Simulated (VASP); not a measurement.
# Se (R-3) in VASP: settings compared

The runs below take Se through single point, with PBE, LDA.

Everything below comes from runs of VASP 6.6.1. Logs are shortened: lines on timing, memory, paths and dates and some standing lists are left out, and cuts for length are marked.

### Step 1. The cell of the first run

Symmetry: R-3, No. 148, trigonal system. Conventional cell: a = 11.362 Å, b = 11.362 Å, c = 4.429 Å, α = 90.00°, β = 90.00°, γ = 120.00°. Se (site symmetry 1) has 2 Se at 2.36 Å within 3.1 Å.

### Step 2. Single point, PBE

Contents of INCAR:

```
SYSTEM = Se
  ALGO = Normal
  EDIFF = 1E-7
  ENCUT = 520
  GGA = PE
  ISIF = 2
  ISMEAR = 0
  LASPH = .TRUE.
  LCHARG = .TRUE.
  LELF = .TRUE.
  LREAL = .FALSE.
  LUSENCCL = .FALSE.
  LVHAR = .TRUE.
  LWAVE = .FALSE.
  NBANDS = 27
  NELM = 80
  PREC = Accurate
  SIGMA = 0.01
```

Contents of KPOINTS:

```
k-points
0
G
  4 4 4
  0 0 0
```

Contents of POSCAR:

```
Se
1.0
    5.6810000000      3.2799268793      1.4763333333
   -5.6810000000      3.2799268793      1.4763333333
    0.0000000000     -6.5598537585      1.4763333333
Se
6
Direct
    0.2806600000      0.1625100000      0.9181800000
    0.9181800000      0.2806600000      0.1625100000
    0.1625100000      0.9181800000      0.2806600000
    0.7193400000      0.8374900000      0.0818200000
    0.0818200000      0.7193400000      0.8374900000
    0.8374900000      0.0818200000      0.7193400000
```

Potentials or basis: VASP PAW PBE potentials, release 64 (Se).

Run with:

```console
$ cat potpaw_PBE.64/Se/POTCAR > POTCAR
$ mpirun -np 1 vasp_std > vasp.out
```

OUTCAR:

```text
SYSTEM = Se
   EDIFF = 1E-7
   ENCUT = 520
   GGA = PE
   ISIF = 2
   ISMEAR = 0
   LASPH = .TRUE.
   LREAL = .FALSE.
   NELM = 80
   PREC = Accurate

 ion  position               nearest neighbor table
   1  0.281  0.163  0.918-   6 2.36   5 2.36
   2  0.918  0.281  0.163-   6 2.36   4 2.36
   3  0.163  0.918  0.281-   5 2.36   4 2.36
   4  0.719  0.837  0.082-   3 2.36   2 2.36
   5  0.082  0.719  0.837-   3 2.36   1 2.36
   6  0.837  0.082  0.719-   2 2.36   1 2.36

  LATTYP: Found a trigonal (rhomboedric) cell.
 ALAT       =     6.7239305056
 COS(alpha) =    -0.4276874498

  Lattice vectors:

 A1 = (   5.6810000000,   3.2799268793,   1.4763333333)
 A2 = (  -5.6810000000,   3.2799268793,   1.4763333333)
 A3 = (   0.0000000000,  -6.5598537585,   1.4763333333)

Analysis of symmetry for initial positions (statically):
=====================================================================
 Subroutine PRICEL returns:
 Original cell was already a primitive cell.

 Routine SETGRP: Setting up the symmetry group for a
 trigonal (rhombohedral) supercell.

 Subroutine GETGRP returns: Found  6 space group operations
 (whereof  6 operations were pure point group operations)
 out of a pool of 12 trial point group operations.

The static configuration has the point symmetry S_6 .

Analysis of symmetry for dynamics (positions and initial velocities):
=====================================================================
 Subroutine PRICEL returns:
 Original cell was already a primitive cell.

 Routine SETGRP: Setting up the symmetry group for a
 trigonal (rhombohedral) supercell.

 Subroutine GETGRP returns: Found  6 space group operations
 (whereof  6 operations were pure point group operations)
 out of a pool of 12 trial point group operations.

The dynamic configuration has the point symmetry S_6 .

 Subroutine INISYM returns: Found  6 space group operations
 (whereof  6 operations are pure point group operations),
 and found     1 'primitive' translations

----------------------------------------------------------------------------------------

                                     Primitive cell

  volume of cell :     165.0535

  direct lattice vectors                    reciprocal lattice vectors
     5.681000000  3.279926879  1.476333333     0.088012674  0.050814141  0.225784601
    -5.681000000  3.279926879  1.476333333    -0.088012674  0.050814141  0.225784601
     0.000000000 -6.559853759  1.476333333     0.000000000 -0.101628282  0.225784601

  length of vectors
     6.723930506  6.723930506  6.723930506     0.247602492  0.247602492  0.247602492

  position of ions in fractional coordinates (direct lattice)
     0.280660000  0.162510000  0.918180000
     0.918180000  0.280660000  0.162510000
     0.162510000  0.918180000  0.280660000
     0.719340000  0.837490000  0.081820000
     0.081820000  0.719340000  0.837490000
     0.837490000  0.081820000  0.719340000

  ion indices of the primitive-cell ions
   primitive index   ion index
                 1           1
                 2           2
                 3           3
                 4           4
                 5           5
                 6           6

----------------------------------------------------------------------------------------

 KPOINTS: k-points

Automatic generation of k-mesh.
 Grid dimensions read from file:
 generate k-points for:    4    4    4

 Generating k-lattice:

  Cartesian coordinates                     Fractional coordinates (reciprocal lattice)
     0.022003168  0.012703535  0.056446150     0.250000000  0.000000000 -0.000000000
    -0.022003168  0.012703535  0.056446150     0.000000000  0.250000000 -0.000000000
     0.000000000 -0.025407070  0.056446150     0.000000000  0.000000000  0.250000000

  Length of vectors
     0.061900623  0.061900623  0.061900623

  Shift w.r.t. Gamma in fractional coordinates (k-lattice)
     0.000000000  0.000000000  0.000000000

 Subroutine IBZKPT returns following result:
 ===========================================

 Found     14 irreducible k-points:

 Following reciprocal coordinates:
            Coordinates               Weight
  0.000000  0.000000  0.000000      1.000000
  0.250000  0.000000  0.000000      6.000000
  0.500000  0.000000  0.000000      3.000000
  0.250000  0.250000  0.000000      6.000000
  0.500000  0.250000  0.000000      6.000000
  0.500000  0.000000 -0.250000      6.000000
 -0.250000  0.250000  0.000000      6.000000
  0.500000  0.500000  0.000000      3.000000
  0.250000  0.250000  0.250000      2.000000
  0.500000  0.250000  0.250000      6.000000
 -0.250000  0.250000  0.250000      6.000000
  0.500000  0.500000  0.250000      6.000000
 -0.250000  0.500000  0.250000      6.000000
  0.500000  0.500000  0.500000      1.000000
   k-points           NKPTS =     14   k-points in BZ     NKDIM =     14   number of bands    NBANDS=     27
   number of dos      NEDOS =    301   number of ions     NIONS =      6
   total plane-waves  NPLWV = 125000
   dimension x,y,z NGX =    50 NGY =   50 NGZ =   50
   dimension x,y,z NGXF=   100 NGYF=  100 NGZF=  100
   ions per type =               6
   NGX,Y,Z   is equivalent  to a cutoff of  12.36, 12.36, 12.36 a.u.
   NGXF,Y,Z  is equivalent  to a cutoff of  24.72, 24.72, 24.72 a.u.
 SYSTEM =  Se
   PREC   = accura    normal or accurate (medium, high low for compatibility)
   ISTART =      0    job   : 0-new  1-cont  2-samecut
   ICHARG =      2    charge: 1-file 2-atom 10-const
   ISPIN  =      1    spin polarized calculation?
   LNONCOLLINEAR =      F non collinear calculations
   LSORBIT =      F    spin-orbit coupling
   LASPH  =      T    aspherical Exc in radial PAW
   ENCUT  =  520.0 eV  38.22 Ry    6.18 a.u.  12.50 12.50 12.50*2*pi/ulx,y,z
   NELM   =     80;   NELMIN=  2; NELMDL= -5     # of ELM steps
   EDIFF  = 0.1E-06   stopping-criterion for ELM
   LREAL  =      F    real-space projection
   EDIFFG = 0.1E-05   stopping-criterion for IOM
   NSW    =      0    number of steps for IOM
   IBRION =     -1    ionic relax: 0-MD 1-quasi-New 2-CG
   NFREE  =      0    steps in history (QN), initial steepest desc. (CG)
   ISIF   =      2    stress and relaxation
   ISYM   =      2    0-nonsym 1-usesym 2-fastsym
   POTIM  = 0.5000    time-step for ionic-motion
   TEBEG  =    0.0;   TEEND  =   0.0 temperature during run
   PSTRESS=    0.0 pullay stress
   NELECT =      36.0000    total number of electrons
   NUPDOWN=      -1.0000    fix difference up-down
   EMIN   =  10.00;   EMAX   =-10.00  energy-range for DOS
   EFERMI =   0.00;   METHOD = LEGACY
   ISMEAR =     0;   SIGMA  =   0.01  broadening in eV -4-tet -1-fermi 0-gaus
   EFERMI_NEDOS =   21; number of points for ismear=-14 and -15
   IALGO  =     38    algorithm
   IMIX   =      4    mixing-type and parameters
     AMIX     =   0.40;   BMIX     =  1.00
     AMIX_MAG =   1.60;   BMIX_MAG =  1.00
  volume/ion in A,a.u.               =      27.51       185.64
  Fermi-wavevector in a.u.,A,eV,Ry     =   0.985449  1.862228 13.212748  0.971110
  Thomas-Fermi vector in A             =   2.116757
   LORBIT       =      0    0 simple, 1 ext, 2 COOP (PROOUT), +10 PAW based schemes
   GGA     = PE    functional components
   LHFCALC =     F    Hartree Fock is set to
   AEXX    =    0.0000 exact exchange contribution
   IVDW    =     0    specifies the selected vdW correction
   LEPSILON=     F    determine dielectric tensor
   LRPA    =     F    only Hartree local field effects (RPA)
 non-spin polarized calculation
 Gauss-broadening in eV      SIGMA  =   0.01
  energy-cutoff  :      520.00
  volume of cell :      165.05
 maximum number of plane-waves:      4463
   NGX = 25   NGY = 25   NGZ = 25

 number of electron      36.0000000 magnetization

 Free energy of the ion-electron system (eV)
  ---------------------------------------------------
  ext. energy  EPLUGINS =         0.00000000
  ---------------------------------------------------
  free energy    TOTEN  =       -20.69824536 eV

  energy without entropy =      -20.69824536  energy(sigma->0) =      -20.69824536

 E-fermi :   2.4487     XC(G=0):  -8.7950

 val. band max:        2.3688310547   @ k =   0.5000   0.5000   0.5000
 cond. band min:       3.6062891051   @ k =  -0.2500   0.2500   0.2500
 fundamental gap:      1.2374580504
 Fermi energy:         2.4486510969

 k-point     1 :       0.0000    0.0000    0.0000
  band No.  band energies     occupation
      1     -13.4225      2.00000
      2     -11.6987      2.00000
      3     -11.6987      2.00000
      4      -9.4534      2.00000
      5      -9.4534      2.00000
      6      -7.7681      2.00000
[... 19 lines left out ...]
     26       8.9159      0.00000
     27       8.9160      0.00000

 k-point     2 :       0.2500    0.0000    0.0000
  band No.  band energies     occupation
      1     -13.2692      2.00000
      2     -11.8028      2.00000
      3     -11.7123      2.00000
      4      -9.4638      2.00000
      5      -9.2731      2.00000
      6      -7.8421      2.00000
[... 19 lines left out ...]
     26       8.9178      0.00000
     27       9.4317      0.00000

 k-point     3 :       0.5000    0.0000    0.0000
  band No.  band energies     occupation
      1     -13.0846      2.00000
      2     -11.9268      2.00000
      3     -11.7273      2.00000
      4      -9.4716      2.00000
      5      -9.0823      2.00000
      6      -7.9670      2.00000
[... 19 lines left out ...]
     26       9.5809      0.00000
     27      10.2805      0.00000

 k-point     4 :       0.2500    0.2500    0.0000
  band No.  band energies     occupation
      1     -13.0858      2.00000
      2     -11.8808      2.00000
      3     -11.7782      2.00000
      4      -9.3715      2.00000
      5      -9.1964      2.00000
      6      -7.9457      2.00000
[... 19 lines left out ...]
     26       9.7289      0.00000
     27      10.1596      0.00000

 k-point     5 :       0.5000    0.2500    0.0000
  band No.  band energies     occupation
      1     -13.0973      2.00000
      2     -12.0534      2.00000
      3     -11.8150      2.00000
      4      -9.5275      2.00000
      5      -9.0625      2.00000
      6      -7.7260      2.00000
[... 19 lines left out ...]
     26       8.8748      0.00000
     27       9.4851      0.00000

 k-point     6 :       0.5000    0.0000   -0.2500
  band No.  band energies     occupation
      1     -13.0956      2.00000
      2     -12.0760      2.00000
      3     -11.7922      2.00000
      4      -9.4518      2.00000
      5      -9.1762      2.00000
      6      -7.6822      2.00000
[... 144 lines left out ...]
      1     -13.1589      2.00000
      2     -11.9164      2.00000
      3     -11.8158      2.00000
      4      -9.5015      2.00000
      5      -9.2938      2.00000
      6      -7.5698      2.00000
[... 19 lines left out ...]
     26       9.1467      0.00000
     27       9.8374      0.00000

 k-point    12 :       0.5000    0.5000    0.2500
  band No.  band energies     occupation
      1     -13.0106      2.00000
      2     -12.1043      2.00000
      3     -11.8848      2.00000
      4      -9.5410      2.00000
      5      -9.2725      2.00000
      6      -7.3322      2.00000
[... 19 lines left out ...]
     26       9.3981      0.00000
     27      10.0732      0.00000

 k-point    13 :      -0.2500    0.5000    0.2500
  band No.  band energies     occupation
      1     -13.0134      2.00000
      2     -11.9278      2.00000
      3     -11.8207      2.00000
      4      -9.4921      2.00000
      5      -9.3397      2.00000
      6      -7.5615      2.00000
[... 19 lines left out ...]
     26       9.7120      0.00000
     27      10.1134      0.00000

 k-point    14 :       0.5000    0.5000    0.5000
  band No.  band energies     occupation
      1     -12.9285      2.00000
      2     -11.9289      2.00000
      3     -11.9289      2.00000
      4      -9.5117      2.00000
      5      -9.5117      2.00000
      6      -7.2286      2.00000
[... 19 lines left out ...]
     26       9.2939      0.00000
     27       9.9670      0.00000

------------------------ aborting loop because EDIFF is reached ----------------------------------------

  FORCE on cell =-STRESS in cart. coord.  units (eV):
  Direction    XX          YY          ZZ          XY          YZ          ZX
  --------------------------------------------------------------------------------------
  -------------------------------------------------------------------------------------
  Total        3.0680113      3.0680113      2.5863379      0.0000004      0.0000000      0.0000000
  in kB       29.7812491     29.7812491     25.1056358      0.0000042      0.0000000      0.0000000
  external PRESSURE =      28.2227113 kB  Pullay stress =       0.0000000 kB

 VOLUME and BASIS-vectors are now :
 -----------------------------------------------------------------------------
  energy-cutoff  :      520.00
  volume of cell :      165.05
      direct lattice vectors                 reciprocal lattice vectors
     5.681000000  3.279926879  1.476333333     0.088012674  0.050814141  0.225784601
    -5.681000000  3.279926879  1.476333333    -0.088012674  0.050814141  0.225784601
     0.000000000 -6.559853759  1.476333333     0.000000000 -0.101628282  0.225784601

 POSITION                                       TOTAL-FORCE (eV/Angst)
 -----------------------------------------------------------------------------------
      0.67121     -4.56956      2.00981         0.175823      0.361105      0.309941
      3.62175      2.86607      2.00981        -0.400637     -0.028285      0.309941
     -4.29296      1.70350      2.00981         0.224815     -0.332819      0.309941
     -0.67121      4.56956      2.41919        -0.175823     -0.361105     -0.309941
     -3.62175     -2.86607      2.41919         0.400637      0.028285     -0.309941
      4.29296     -1.70350      2.41919        -0.224815      0.332819     -0.309941
 -----------------------------------------------------------------------------------
    total drift:                                0.000000     -0.000000     -0.000000

  FREE ENERGIE OF THE ION-ELECTRON SYSTEM (eV)
  ---------------------------------------------------
  free  energy   TOTEN  =       -20.6982453602 eV

  energy  without entropy=      -20.6982453602  energy(sigma->0) =      -20.69824536
```

It took 46 s on 1 × NVIDIA H100 80GB with 1 thread of Intel Xeon Platinum 8481C at 2.70GHz (Sapphire Rapids), shared host; peak memory 1.3 GiB.

What came out:

```yaml
Free_energy: -20.6982 eV
Pressure: 2.8 GPa
Largest_force: 0.507 eV/Å
Band_gap_on_the_k_mesh: 1.24 eV (least direct gap 1.43 eV)
```

Forces on the atoms (eV/Å):
```
Se   0.176  0.361  0.310
Se  -0.401 -0.028  0.310
Se   0.225 -0.333  0.310
Se  -0.176 -0.361 -0.310
Se   0.401  0.028 -0.310
Se  -0.225  0.333 -0.310
```

Stress tensor (GPa, compression positive):
```
2.98 0.00 0.00
0.00 2.98 0.00
0.00 0.00 2.51
```

Levels at points of the mesh, in eV from the valence-band top:
```csv
k point,band 14,band 15,band 16,band 17,band 18,band 19,band 20,band 21,band 22,band 23
"(0.00, 0.00, 0.00)",-1.28,-0.80,-0.80,-0.69,-0.69,1.74,1.74,2.58,2.79,2.79
"(0.50, 0.00, 0.00)",-1.49,-1.31,-0.92,-0.37,-0.36,1.69,1.86,2.60,3.02,3.13
"(0.50, 0.50, 0.00)",-1.47,-1.42,-1.17,-0.91,-0.39,1.46,1.73,2.29,2.98,3.40
"(0.50, 0.50, 0.50)",-1.54,-1.54,-1.31,-1.31,0.00,1.43,1.43,1.88,3.55,4.24
```

Caveat: this functional lacks dispersion, which holds the molecules together, so the pressure and a relaxed volume are unreliable. A hybrid or GW would open this gap; PBE tends to underestimate it.

### Step 3. Single point, LDA

Contents of INCAR:

```
SYSTEM = Se
ALGO = Normal
EDIFF = 1E-6
ENCUT = 520
ISIF = 2
ISMEAR = 0
LASPH = .TRUE.
LCHARG = .FALSE.
LREAL = .FALSE.
LUSENCCL = .FALSE.
LWAVE = .FALSE.
NBANDS = 27
NELM = 80
PREC = Accurate
SIGMA = 0.01
```

KPOINTS is that of step 2.

POSCAR is that of step 2.

Potentials or basis: VASP PAW LDA potentials, release 64 (Se).

Run with:

```console
$ cat potpaw_LDA.64/Se/POTCAR > POTCAR
$ mpirun -np 1 vasp_std > vasp.out
```

Wall time 35 s (1 × NVIDIA H100 80GB with 1 thread of Intel Xeon Platinum 8481C at 2.70GHz (Sapphire Rapids), shared host); peak memory 1.2 GiB.

Results (log left out):

```yaml
Free_energy: -24.3704 eV
Pressure: -1.1 GPa
Largest_force: 0.318 eV/Å
Band_gap_on_the_k_mesh: 1.12 eV (least direct gap 1.32 eV)
```

Forces on the atoms (eV/Å):
```
Se   0.143  0.251  0.134
Se  -0.289 -0.001  0.134
Se   0.146 -0.249  0.134
Se  -0.143 -0.251 -0.134
Se   0.289  0.001 -0.134
Se  -0.146  0.249 -0.134
```

Stress tensor (GPa, compression positive):
```
-1.28  0.00  0.00
 0.00 -1.28  0.00
 0.00  0.00 -0.86
```

Levels at points of the mesh, in eV from the valence-band top:
```csv
k point,band 14,band 15,band 16,band 17,band 18,band 19,band 20,band 21,band 22,band 23
"(0.00, 0.00, 0.00)",-1.32,-0.82,-0.82,-0.70,-0.70,1.65,1.65,2.46,2.69,2.69
"(0.50, 0.00, 0.00)",-1.52,-1.34,-0.95,-0.38,-0.37,1.59,1.75,2.51,2.94,3.05
"(0.50, 0.50, 0.00)",-1.48,-1.47,-1.19,-0.92,-0.39,1.34,1.60,2.17,2.90,3.31
"(0.50, 0.50, 0.50)",-1.57,-1.57,-1.34,-1.34,0.00,1.32,1.32,1.77,3.45,4.16
```

A k mesh can miss the band edges. Expect the measured gap to be larger: semilocal functionals such as LDA lack the derivative discontinuity.
